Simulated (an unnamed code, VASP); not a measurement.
Two plane-wave programs on B2AsN

Contents of INCAR:

```
SYSTEM = B2AsN
ALGO = Fast
EDIFF = 1E-7
ENCUT = 520
GGA = PE
ISIF = 2
ISMEAR = 0
LASPH = .True.
LCHARG = .False.
LREAL = .False.
LWAVE = .False.
NBANDS = 16
NELM = 100
PREC = Accurate
SIGMA = 0.1
```

KPOINTS

```
k-points
0
Gamma
  14 14 10
  0 0 0
```

File POSCAR:

```
B2AsN
1.0
    2.9930367627      0.0000000000      0.0000000000
    0.0000000000      2.9930367627      0.0000000000
    0.0000000000      0.0000000000      4.3705299690
B N As
2 1 1
Direct
    0.5000000000      0.0000000000      0.7336134469
    0.0000000000      0.5000000000      0.2663865531
    0.0000000000      0.0000000000      0.0000000000
    0.5000000000      0.5000000000      0.5000000000
```

Input for the unnamed code:

```yaml
crystal:
  lattice:
    - [2.9930367627, 0.0, 0.0]
    - [0.0, 2.9930367627, 0.0]
    - [0.0, 0.0, 4.370529969]
  atoms:
    - { symbol: B, position: [0.5, 0.0, 0.7336134469] }
    - { symbol: B, position: [0.0, 0.5, 0.2663865531] }
    - { symbol: "N", position: [0.0, 0.0, 0.0] }
    - { symbol: As, position: [0.5, 0.5, 0.5] }
basis:
  ecutwfc: 420
kpoints:
  mp_grid: { grid: [14, 14, 10] }
hamiltonian:
  xc: pbe
scf:
  occupations: { method: gaussian, width: 0.1 }
output:
  forces: true
  stress: true
  eigenvalues: true
  populations: true
```

Alike in both runs: task single point; functional PBE; k mesh 14 × 14 × 10; occupations gaussian, width 0.1 eV; no spin polarisation.

```csv
,VASP,unnamed code
version,VASP 6.6.1,unnamed code
potentials or method,"VASP PAW PBE potentials, release 64 (B, N, As)","scalar-relativistic, plane waves, PAW"
plane-wave cutoff (eV),520,420
valence electrons in the cell,16,26
```

```csv
,VASP,unnamed code,unnamed code less VASP
gap on the k mesh at the Fermi level (eV),none,none,-
pressure (GPa),25.5,23.6,-1.93
largest component of the traceless stress (GPa),19.71,19.46,-0.248
rms of the force components (eV/Å),3.700,3.619,-0.0812
```

Atom by atom the forces differ by 0.081 eV/Å (rms over components). A gap of «none» marks a metal or a gap that the smearing closes. The two sets of potentials don't hold the same shells in valence.

Caveats: so large a pressure means that the cell lies far from this level's equilibrium, or that cutoff or potentials fall short (VASP); forces of over 1 eV/Å show positions far from the minimum, so gaps and moduli don't describe the material at rest.

Run times:

|  | unnamed code | VASP |
| --- | --- | --- |
| wall time | 37 s | not given |
| run on | 1 thread | 1 core |
| processor | not recorded | Intel Xeon Platinum 8488C (Sapphire Rapids) |
| launch command | `dft run input.yaml --threads 1 --pin off --max-ram 1331MiB --backend cpu --events-out ev --progress --plain --runs-dir out` | `mpirun -np 1 vasp_std > vasp.out` |

Each run was timed once on a host shared with other jobs, which can slow it. A time includes anything else that the run computed. The unnamed code was a development build. These times show the scale of the cost.
